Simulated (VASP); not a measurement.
Wanted: the native input for a VASP 6.6.1 run.

| Property | Result |
| --- | --- |
| Task | single point |
| Functional | PBE |
| Potentials or basis | VASP PAW PBE potentials, release 64 (Ca_sv, Al, Si, H) |
| Cutoff | 520 eV |
| k mesh | 5 × 5 × 4 |
| Occupations | fermi-dirac, width 0.1 eV |
| Spin | no spin polarisation |
| Dipole correction | no |
| Further INCAR settings | ALGO = Fast; EDIFF = 1e-07; NBANDS = 17 |

The structure of CaAlSiH lies in POSCAR:

```
CaAlSiH
1.0
    4.2245416494      0.0000000000      0.0000000000
   -2.1122708196      3.6585603835      0.0000000000
    0.0000000000      0.0000000000      4.7903714722
Ca Al Si H
1 1 1 1
Direct
    0.0000000000      0.0000000000      0.9999210000
    0.6666666667      0.3333333333      0.4571120000
    0.3333333333      0.6666666667      0.5658920000
    0.6666666667      0.3333333333      0.0837750000
```

The cell comes from a database or a generator and needn't be the stable form of this composition.

These files were run (other wordings do the same):

INCAR

```
PREC = Accurate ; ENCUT = 520
EDIFF = 1E-7 ; ISMEAR = -1
SIGMA = 0.1 ; LREAL = False
LASPH = True ; NELM = 100
ALGO = Fast ; ISIF = 2
LWAVE = False ; LCHARG = False
GGA = PE ; NBANDS = 17
```

KPOINTS

```
Automatic mesh
0
Gamma
  5 5 4
```

Potentials or basis: VASP PAW PBE potentials, release 64 (Ca_sv, Al, Si, H).

Run with:

```bash
$ cat potpaw_PBE.64/Ca_sv/POTCAR potpaw_PBE.64/Al/POTCAR potpaw_PBE.64/Si/POTCAR potpaw_PBE.64/H/POTCAR > POTCAR
$ mpirun -np 1 vasp_std > vasp.out
```

It gave:

| Item | Value |
| --- | --- |
| Pressure | -3.3 GPa |
| Largest force | 0.159 eV/Å |
| Band gap on the k mesh | 0.47 eV, indirect (least direct gap 1.46 eV) |

Caveat: an odd mesh through Γ misses points on the zone boundary, where band edges often lie.

It took 19 s on 1 thread of Intel(R) Xeon(R) 6975P-C (Granite Rapids) (shared host), peak memory 0.2 GiB.
